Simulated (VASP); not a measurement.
# YCu5 (P6/mmm) in VASP: notebook

The runs below take YCu5 through single point, relaxation of shape and atoms at fixed volume, with PBEsol.

All numbers are computed with VASP 6.6.1; they aren't measurements. Logs are shortened: lines on timing, memory, paths and dates and some standing lists are left out, and cuts for length are marked.

## 1. The cell of the first run

The structure is hexagonal, space group P6/mmm (No. 191). The conventional cell has a = 4.902 Å, b = 4.902 Å, c = 3.991 Å, α = 90.00°, β = 90.00°, γ = 120.00°. Within 3.7 Å of Y (site symmetry 6/mmm) lie 18 Cu at 2.83 to 3.16 Å. Within 3.2 Å of Cu (site symmetry mmm) lie 8 Cu at 2.45 Å and 4 Y at 3.16 Å. Cu (site symmetry -6m2) has 9 Cu at 2.45 to 2.83 Å and 3 Y at 2.83 Å within 3.2 Å.

## 2. Single point, PBEsol (13.84 Å³/atom)

INCAR reads:

```
SYSTEM = YCu5
ALGO = Fast
EDIFF = 1E-7
ENCUT = 520
GGA = PS
ISIF = 2
ISMEAR = 0
LASPH = .True.
LCHARG = .True.
LELF = .True.
LREAL = .False.
LVHAR = .True.
LWAVE = .False.
NBANDS = 42
NELM = 80
PREC = Accurate
SIGMA = 0.1
```

KPOINTS reads:

```
k-points
0
Gamma
  12 12 10
  0 0 0
```

POSCAR reads:

```
YCu5
1.0
    4.9019538463      0.0000000000      0.0000000000
   -2.4509769232      4.2452165591      0.0000000000
    0.0000000000      0.0000000000      3.9906579140
Y Cu
1 5
Direct
    0.0000000000      0.0000000000      0.0000000000
    0.5000000000      0.0000000000      0.5000000000
    0.5000000000      0.5000000000      0.5000000000
    0.0000000000      0.5000000000      0.5000000000
    0.3333333333      0.6666666667      0.0000000000
    0.6666666667      0.3333333333      0.0000000000
```

Potentials or basis: VASP PAW PBE potentials, release 64 (Y_sv, Cu).

Command:

```
cat potpaw_PBE.64/Y_sv/POTCAR potpaw_PBE.64/Cu/POTCAR > POTCAR
mpirun -np 1 vasp_std > vasp.out
```

OUTCAR:

```text
SYSTEM = YCu5
   EDIFF = 1E-7
   ENCUT = 520
   GGA = PS
   ISIF = 2
   ISMEAR = 0
   LASPH = .True.
   LREAL = .False.
   NELM = 80
   PREC = Accurate

 ion  position               nearest neighbor table
   1  0.000  0.000  0.000-   5 2.83   6 2.83   6 2.83   5 2.83   6 2.83   5 2.83   3 3.16   3 3.16
                             3 3.16   3 3.16   2 3.16   2 3.16   2 3.16   2 3.16   4 3.16   4 3.16
   2  0.500  0.000  0.500-   5 2.45   6 2.45   5 2.45   6 2.45   4 2.45   4 2.45   3 2.45   3 2.45
                             1 3.16   1 3.16   1 3.16   1 3.16
   3  0.500  0.500  0.500-   5 2.45   6 2.45   5 2.45   6 2.45   4 2.45   4 2.45   2 2.45   2 2.45
                             1 3.16   1 3.16   1 3.16   1 3.16
   4  0.000  0.500  0.500-   5 2.45   6 2.45   5 2.45   6 2.45   2 2.45   2 2.45   3 2.45   3 2.45
                             1 3.16   1 3.16   1 3.16   1 3.16
   5  0.333  0.667  0.000-   4 2.45   4 2.45   2 2.45   2 2.45   3 2.45   3 2.45   1 2.83   1 2.83
                             1 2.83
   6  0.667  0.333  0.000-   4 2.45   4 2.45   2 2.45   2 2.45   3 2.45   3 2.45   1 2.83   1 2.83
                             1 2.83

  LATTYP: Found a hexagonal cell.
 ALAT       =     4.9019538463
 C/A-ratio  =     0.8140953667

  Lattice vectors:

 A1 = (   4.9019538463,   0.0000000000,   0.0000000000)
 A2 = (  -2.4509769232,   4.2452165591,   0.0000000000)
 A3 = (   0.0000000000,   0.0000000000,   3.9906579140)

Analysis of symmetry for initial positions (statically):
=====================================================================
 Subroutine PRICEL returns:
 Original cell was already a primitive cell.

 Routine SETGRP: Setting up the symmetry group for a
 hexagonal supercell.

 Subroutine GETGRP returns: Found 24 space group operations
 (whereof 24 operations were pure point group operations)
 out of a pool of 24 trial point group operations.

The static configuration has the point symmetry D_6h.

Analysis of symmetry for dynamics (positions and initial velocities):
=====================================================================
 Subroutine PRICEL returns:
 Original cell was already a primitive cell.

 Routine SETGRP: Setting up the symmetry group for a
 hexagonal supercell.

 Subroutine GETGRP returns: Found 24 space group operations
 (whereof 24 operations were pure point group operations)
 out of a pool of 24 trial point group operations.

The dynamic configuration has the point symmetry D_6h.

 Subroutine INISYM returns: Found 24 space group operations
 (whereof 24 operations are pure point group operations),
 and found     1 'primitive' translations

----------------------------------------------------------------------------------------

[... 103 lines left out ...]
   NSW    =      0    number of steps for IOM
   IBRION =     -1    ionic relax: 0-MD 1-quasi-New 2-CG
   NFREE  =      0    steps in history (QN), initial steepest desc. (CG)
   ISIF   =      2    stress and relaxation
   ISYM   =      2    0-nonsym 1-usesym 2-fastsym
   POTIM  = 0.5000    time-step for ionic-motion
   TEBEG  =    0.0;   TEEND  =   0.0 temperature during run
   PSTRESS=    0.0 pullay stress
   NELECT =      66.0000    total number of electrons
   NUPDOWN=      -1.0000    fix difference up-down
   EMIN   =  10.00;   EMAX   =-10.00  energy-range for DOS
   EFERMI =   0.00;   METHOD = LEGACY
   ISMEAR =     0;   SIGMA  =   0.10  broadening in eV -4-tet -1-fermi 0-gaus
   EFERMI_NEDOS =   21; number of points for ismear=-14 and -15
   IALGO  =     68    algorithm
   IMIX   =      4    mixing-type and parameters
     AMIX     =   0.40;   BMIX     =  1.00
     AMIX_MAG =   1.60;   BMIX_MAG =  1.00
  volume/ion in A,a.u.               =      13.84        93.40
  Fermi-wavevector in a.u.,A,eV,Ry     =   1.516416  2.865610 31.286824  2.299517
  Thomas-Fermi vector in A             =   2.625808
   LORBIT       =      0    0 simple, 1 ext, 2 COOP (PROOUT), +10 PAW based schemes
   GGA     = PS    functional components
   LHFCALC =     F    Hartree Fock is set to
   AEXX    =    0.0000 exact exchange contribution
   IVDW    =     0    specifies the selected vdW correction
   LEPSILON=     F    determine dielectric tensor
   LRPA    =     F    only Hartree local field effects (RPA)
 non-spin polarized calculation
 RMM-DIIS sequential band-by-band and
 Gauss-broadening in eV      SIGMA  =   0.10
  energy-cutoff  :      520.00
  volume of cell :       83.05
 maximum number of plane-waves:      2265
   NGX = 19   NGY = 19   NGZ = 15

 number of electron      66.0000064 magnetization

 Free energy of the ion-electron system (eV)
  ---------------------------------------------------
  ext. energy  EPLUGINS =         0.00000000
  ---------------------------------------------------
  free energy    TOTEN  =       -29.46058369 eV

  energy without entropy =      -29.44411519  energy(sigma->0) =      -29.45234944

 E-fermi :   6.8677     XC(G=0): -12.2795

 val. band max:        6.8585040294   @ k =   0.2500  -0.0000   0.1000
 cond. band min:       6.8735728347   @ k =   0.4167   0.0833   0.4000
 fundamental gap:      0.0150688053
 Fermi energy:         6.8676561683

 k-point     1 :       0.0000    0.0000    0.0000
  band No.  band energies     occupation
      1     -35.5930      2.00000
      2     -15.6574      2.00000
      3     -15.6574      2.00000
      4     -15.6283      2.00000
      5      -2.0484      2.00000
      6       1.5026      2.00000
[... 1069 lines left out ...]
     41      13.6611      0.00000
     42      14.2670      0.00000

 [... further k-points ...]
[... 5 lines left out ...]
  --------------------------------------------------------------------------------------
  -------------------------------------------------------------------------------------
  Total        2.3699354      2.3699354      2.4409560     -0.0000000      0.0000000     -0.0000000
  in kB       45.7228740     45.7228740     47.0930661     -0.0000000      0.0000000     -0.0000000
  external PRESSURE =      46.1796047 kB  Pullay stress =       0.0000000 kB

 VOLUME and BASIS-vectors are now :
 -----------------------------------------------------------------------------
  energy-cutoff  :      520.00
  volume of cell :       83.05
      direct lattice vectors                 reciprocal lattice vectors
     4.901953846  0.000000000  0.000000000     0.204000289  0.117779622  0.000000000
    -2.450976923  4.245216559  0.000000000     0.000000000  0.235559243  0.000000000
     0.000000000  0.000000000  3.990657914     0.000000000  0.000000000  0.250585247

 POSITION                                       TOTAL-FORCE (eV/Angst)
 -----------------------------------------------------------------------------------
      0.00000      0.00000      0.00000        -0.000000      0.000000     -0.000000
      2.45098      0.00000      1.99533        -0.000000      0.000000     -0.000000
      1.22549      2.12261      1.99533        -0.000000      0.000000     -0.000000
     -1.22549      2.12261      1.99533        -0.000000      0.000000     -0.000000
     -0.00000      2.83014      0.00000        -0.000000      0.000000     -0.000000
      2.45098      1.41507      0.00000         0.000000     -0.000000      0.000000
 -----------------------------------------------------------------------------------
    total drift:                                0.000000      0.000000      0.000000

  FREE ENERGIE OF THE ION-ELECTRON SYSTEM (eV)
  ---------------------------------------------------
  free  energy   TOTEN  =       -29.4605836912 eV

  energy  without entropy=      -29.4441151868  energy(sigma->0) =      -29.45234944
```

OSZICAR:

```text
N       E                     dE             d eps       ncg     rms          rms(c)
DAV:   1     0.603791193136E+03    0.60379E+03   -0.29149E+04  9600   0.256E+03
DAV:   2     0.370512608340E+02   -0.56674E+03   -0.54803E+03  9576   0.487E+02
DAV:   3    -0.324751675234E+02   -0.69526E+02   -0.64222E+02 10530   0.208E+02
[... 22 lines left out ...]
RMM:  26    -0.294605832462E+02   -0.13969E-06   -0.17713E-06  9302   0.370E-03    0.241E-04
RMM:  27    -0.294605833981E+02   -0.15194E-06   -0.17859E-06  8836   0.316E-03    0.116E-04
RMM:  28    -0.294605835048E+02   -0.10663E-06   -0.12784E-06  8891   0.290E-03    0.299E-04
RMM:  29    -0.294605836116E+02   -0.10688E-06   -0.12784E-06  8310   0.239E-03    0.234E-04
RMM:  30    -0.294605836912E+02   -0.79601E-07   -0.95395E-07  8319   0.223E-03
   1 F= -.29460584E+02 E0= -.29452349E+02  d E =-.164685E-01
```

Run time: 7.4 min. Hardware: 1 thread of AMD EPYC 9R45 (Zen 5), shared host; peak memory 0.42 GiB.

Results:

```yaml
Free_energy: -29.4606 eV
Pressure: 4.6 GPa
Band_gap_on_the_k_mesh: zero (bands 33 and 34 overlap by 1.73 eV)
```

Stress tensor (GPa, compression positive):
```
4.57 0.00 0.00
0.00 4.57 0.00
0.00 0.00 4.71
```

Levels at points of the mesh, in eV from the Fermi level:
| k point | band 31 | band 32 | band 33 | band 34 | band 35 | band 36 |
| --- | --- | --- | --- | --- | --- | --- |
| (0.00, 0.00, 0.00) | -0.41 | -0.01 | -0.01 | 0.26 | 0.89 | 1.47 |
| (0.50, 0.00, 0.00) | -1.80 | -0.96 | -0.02 | 0.84 | 1.61 | 2.06 |
| (0.00, 0.00, 0.50) | -1.72 | -0.87 | -0.87 | -0.24 | 0.02 | 0.02 |
| (0.50, 0.00, 0.50) | -1.79 | -1.74 | -1.36 | 0.63 | 1.09 | 1.12 |

Caveat: the cell stands under pressure; the PAW data sets were made with another functional, which shifts forces and pressure a little.

## 3. Single point, PBEsol (14.70 Å³/atom)

This run uses another cell than the first one, of 14.70 Å³/atom.

INCAR reads:

```
SYSTEM = YCu5
  ALGO = Fast
  EDIFF = 1E-6
  ENCUT = 520
  GGA = PS
  ISIF = 2
  ISMEAR = 0
  LASPH = .TRUE.
  LCHARG = .TRUE.
  LELF = .TRUE.
  LREAL = .FALSE.
  LVHAR = .TRUE.
  LWAVE = .FALSE.
  NBANDS = 42
  NELM = 80
  PREC = Accurate
  SIGMA = 0.1
```

KPOINTS reads:

```
k-points
0
G
  12 12 10
  0 0 0
```

POSCAR, as its differences from that of step 2:

```diff
@@ -2,5 +2,5 @@
 1.0
-    4.9019538463      0.0000000000      0.0000000000
-   -2.4509769232      4.2452165591      0.0000000000
-    0.0000000000      0.0000000000      3.9906579140
+    5.0104063203      0.0000000000      0.0000000000
+   -2.5052031602      4.3391391567      0.0000000000
+    0.0000000000      0.0000000000      4.0560428466
 Y Cu
```

Potentials or basis: VASP PAW PBE potentials, release 64 (Y_sv, Cu).

Command:

```
cat potpaw_PBE.64/Y_sv/POTCAR potpaw_PBE.64/Cu/POTCAR > POTCAR
mpirun -np 1 vasp_std > vasp.out
```

OUTCAR:

```text
SYSTEM = YCu5
   EDIFF = 1E-6
   ENCUT = 520
   GGA = PS
   ISIF = 2
   ISMEAR = 0
   LASPH = .TRUE.
   LREAL = .FALSE.
   NELM = 80
   PREC = Accurate

 ion  position               nearest neighbor table
   1  0.000  0.000  0.000-   5 2.89   6 2.89   6 2.89   5 2.89   6 2.89   5 2.89   2 3.22   2 3.22
                             2 3.22   2 3.22   3 3.22   3 3.22   3 3.22   3 3.22   4 3.22   4 3.22
   2  0.500  0.000  0.500-   5 2.49   6 2.49   5 2.49   6 2.49   4 2.51   4 2.51   3 2.51   3 2.51
                             1 3.22   1 3.22   1 3.22   1 3.22
   3  0.500  0.500  0.500-   5 2.49   6 2.49   5 2.49   6 2.49   4 2.51   4 2.51   2 2.51   2 2.51
[... 1297 lines left out ...]
  Total       -1.6970174     -1.6970174     -1.6383816      0.0000000      0.0000000      0.0000000
  in kB      -30.8331454    -30.8331454    -29.7677896      0.0000000      0.0000000      0.0000000
  external PRESSURE =     -30.4780268 kB  Pullay stress =       0.0000000 kB

 VOLUME and BASIS-vectors are now :
 -----------------------------------------------------------------------------
  energy-cutoff  :      520.00
  volume of cell :       88.18
      direct lattice vectors                 reciprocal lattice vectors
     5.010406320  0.000000000  0.000000000     0.199584612  0.115230229  0.000000000
    -2.505203160  4.339139157  0.000000000     0.000000000  0.230460459  0.000000000
     0.000000000  0.000000000  4.056042847     0.000000000  0.000000000  0.246545719

 POSITION                                       TOTAL-FORCE (eV/Angst)
 -----------------------------------------------------------------------------------
      0.00000      0.00000      0.00000        -0.000000      0.000000      0.000000
      2.50520      0.00000      2.02802        -0.000000      0.000000      0.000000
      1.25260      2.16957      2.02802        -0.000000      0.000000      0.000000
     -1.25260      2.16957      2.02802        -0.000000      0.000000      0.000000
     -0.00000      2.89276      0.00000         0.000000     -0.000000      0.000000
      2.50520      1.44638      0.00000        -0.000000      0.000000      0.000000
 -----------------------------------------------------------------------------------
    total drift:                               -0.000000     -0.000000     -0.000000

  FREE ENERGIE OF THE ION-ELECTRON SYSTEM (eV)
  ---------------------------------------------------
  free  energy   TOTEN  =       -29.4821020198 eV

  energy  without entropy=      -29.4658001535  energy(sigma->0) =      -29.47395109
```

OSZICAR:

```text
N       E                     dE             d eps       ncg     rms          rms(c)
DAV:   1     0.597304593667E+03    0.59730E+03   -0.29150E+04  9584   0.250E+03
DAV:   2     0.341173985718E+02   -0.56319E+03   -0.54538E+03  9578   0.480E+02
DAV:   3    -0.324217770839E+02   -0.66539E+02   -0.61309E+02 10584   0.202E+02
[... 15 lines left out ...]
RMM:  19    -0.294820977276E+02    0.15665E-06   -0.29082E-04 18221   0.659E-02    0.138E-01
RMM:  20    -0.294821044423E+02   -0.67147E-05   -0.80865E-05 16987   0.319E-02    0.107E-01
RMM:  21    -0.294821000537E+02    0.43887E-05   -0.32130E-05 14434   0.429E-02    0.592E-02
RMM:  22    -0.294821011334E+02   -0.10797E-05   -0.28218E-05 16332   0.201E-02    0.138E-02
RMM:  23    -0.294821018688E+02   -0.73536E-06   -0.10150E-05 11887   0.129E-02    0.764E-03
RMM:  24    -0.294821020198E+02   -0.15103E-06   -0.56943E-06 10670   0.113E-02
   1 F= -.29482102E+02 E0= -.29473951E+02  d E =-.163019E-01
```

stdout:

```text
POSCAR found type information on POSCAR Y Cu
 POSCAR found :  2 types and       6 ions
 scaLAPACK will be used
 -----------------------------------------------------------------------------
|                                                                             |
|                                                                             |
|     You enforced a specific xc type in the INCAR file but a different       |
|     I HOPE YOU KNOW WHAT YOU ARE DOING!                                     |
|                                                                             |
 -----------------------------------------------------------------------------

 LDA part: xc-table for (Slater+PW92), standard interpolation
 POSCAR, INCAR and KPOINTS ok, starting setup
 FFT: planning ... GRIDC
 FFT: planning ... GRID_SOFT
 FFT: planning ... GRID
 WAVECAR not read
 entering main loop
WARNING in EDDRMM: call to ZHEGV failed, returncode =   6  3     39
WARNING in EDDRMM: call to ZHEGV failed, returncode =   6  3     11
WARNING in EDDRMM: call to ZHEGV failed, returncode =   8  4     31
WARNING in EDDRMM: call to ZHEGV failed, returncode =   6  3     31
WARNING in EDDRMM: call to ZHEGV failed, returncode =   6  3     25
WARNING in EDDRMM: call to ZHEGV failed, returncode =   6  3     17
WARNING in EDDRMM: call to ZHEGV failed, returncode =   8  4     34
WARNING in EDDRMM: call to ZHEGV failed, returncode =   8  4      5
WARNING in EDDRMM: call to ZHEGV failed, returncode =   8  4      7
WARNING in EDDRMM: call to ZHEGV failed, returncode =   8  4     10
WARNING in EDDRMM: call to ZHEGV failed, returncode =   8  4      6
WARNING in EDDRMM: call to ZHEGV failed, returncode =   6  3     40
```

Run time: 6.8 min. Hardware: 1 thread of AMD EPYC 9R45 (Zen 5), shared host; peak memory 0.46 GiB.

Results:

```
Free energy            : -29.4821 eV
Pressure               : -3.0 GPa
Band gap on the k mesh : zero (bands 33 and 34 overlap by 1.72 eV)
```

Stress tensor (GPa, compression positive):
```
-3.08  0.00  0.00
 0.00 -3.08  0.00
 0.00  0.00 -2.98
```

Levels at points of the mesh, in eV from the Fermi level:
| k point | band 31 | band 32 | band 33 | band 34 | band 35 | band 36 |
| --- | --- | --- | --- | --- | --- | --- |
| (0.00, 0.00, 0.00) | -0.43 | -0.02 | -0.02 | 0.37 | 0.85 | 1.40 |
| (0.50, 0.00, 0.00) | -1.73 | -0.91 | -0.09 | 0.87 | 1.53 | 1.97 |
| (0.00, 0.00, 0.50) | -1.66 | -0.75 | -0.75 | -0.16 | 0.08 | 0.08 |
| (0.50, 0.00, 0.50) | -1.72 | -1.67 | -1.31 | 0.59 | 1.04 | 1.09 |

Caveat: the cell stands under tension; the PAW data sets were made with another functional, which shifts forces and pressure a little.

## 4. Single point, PBEsol (15.13 Å³/atom)

This run uses another cell than the first one, of 15.13 Å³/atom.

INCAR reads:

```
SYSTEM = YCu5
ALGO = Fast
EDIFF = 1E-6
ENCUT = 520
GGA = PS
ISIF = 2
ISMEAR = 0
LASPH = .TRUE.
LCHARG = .FALSE.
LREAL = .FALSE.
LWAVE = .FALSE.
NBANDS = 42
NELM = 80
PREC = Accurate
SIGMA = 0.1
```

KPOINTS is that of step 3.

POSCAR, as its differences from that of step 3:

```diff
@@ -2,5 +2,5 @@
 1.0
-    5.0104063203      0.0000000000      0.0000000000
-   -2.5052031602      4.3391391567      0.0000000000
-    0.0000000000      0.0000000000      4.0560428466
+    5.0601762898      0.0000000000      0.0000000000
+   -2.5300881449      4.3822412146      0.0000000000
+    0.0000000000      0.0000000000      4.0924725305
 Y Cu
```

Command:

```
cat potpaw_PBE.64/Y_sv/POTCAR potpaw_PBE.64/Cu/POTCAR > POTCAR
mpirun -np 1 vasp_std > vasp.out
```

It took 7.2 min on 1 thread of AMD EPYC 9R45 (Zen 5), shared host; peak memory 0.46 GiB.

It converged, with:

| Item | Value |
| --- | --- |
| Free energy | -29.4107 eV |
| Pressure | -6.0 GPa |
| Band gap on the k mesh | zero (bands 33 and 34 overlap by 1.71 eV) |

Levels at points of the mesh, in eV from the Fermi level:
| k point | band 29 | band 30 | band 31 | band 32 | band 33 | band 34 | band 35 | band 36 | band 37 | band 38 |
| --- | --- | --- | --- | --- | --- | --- | --- | --- | --- | --- |
| (0.00, 0.00, 0.00) | -1.70 | -1.63 | -0.44 | -0.03 | -0.03 | 0.40 | 0.82 | 1.38 | 1.38 | 3.12 |
| (0.50, 0.00, 0.00) | -2.32 | -2.28 | -1.70 | -0.89 | -0.12 | 0.88 | 1.50 | 1.93 | 2.85 | 4.26 |
| (0.00, 0.00, 0.50) | -1.70 | -1.70 | -1.63 | -0.69 | -0.69 | -0.11 | 0.10 | 0.10 | 3.98 | 4.07 |
| (0.50, 0.00, 0.50) | -2.14 | -1.73 | -1.69 | -1.65 | -1.29 | 0.58 | 1.02 | 1.07 | 2.32 | 2.55 |

Caveat: the cell stands under tension; the PAW data sets were made with another functional, which shifts forces and pressure a little.

[end of part 1 of 2]
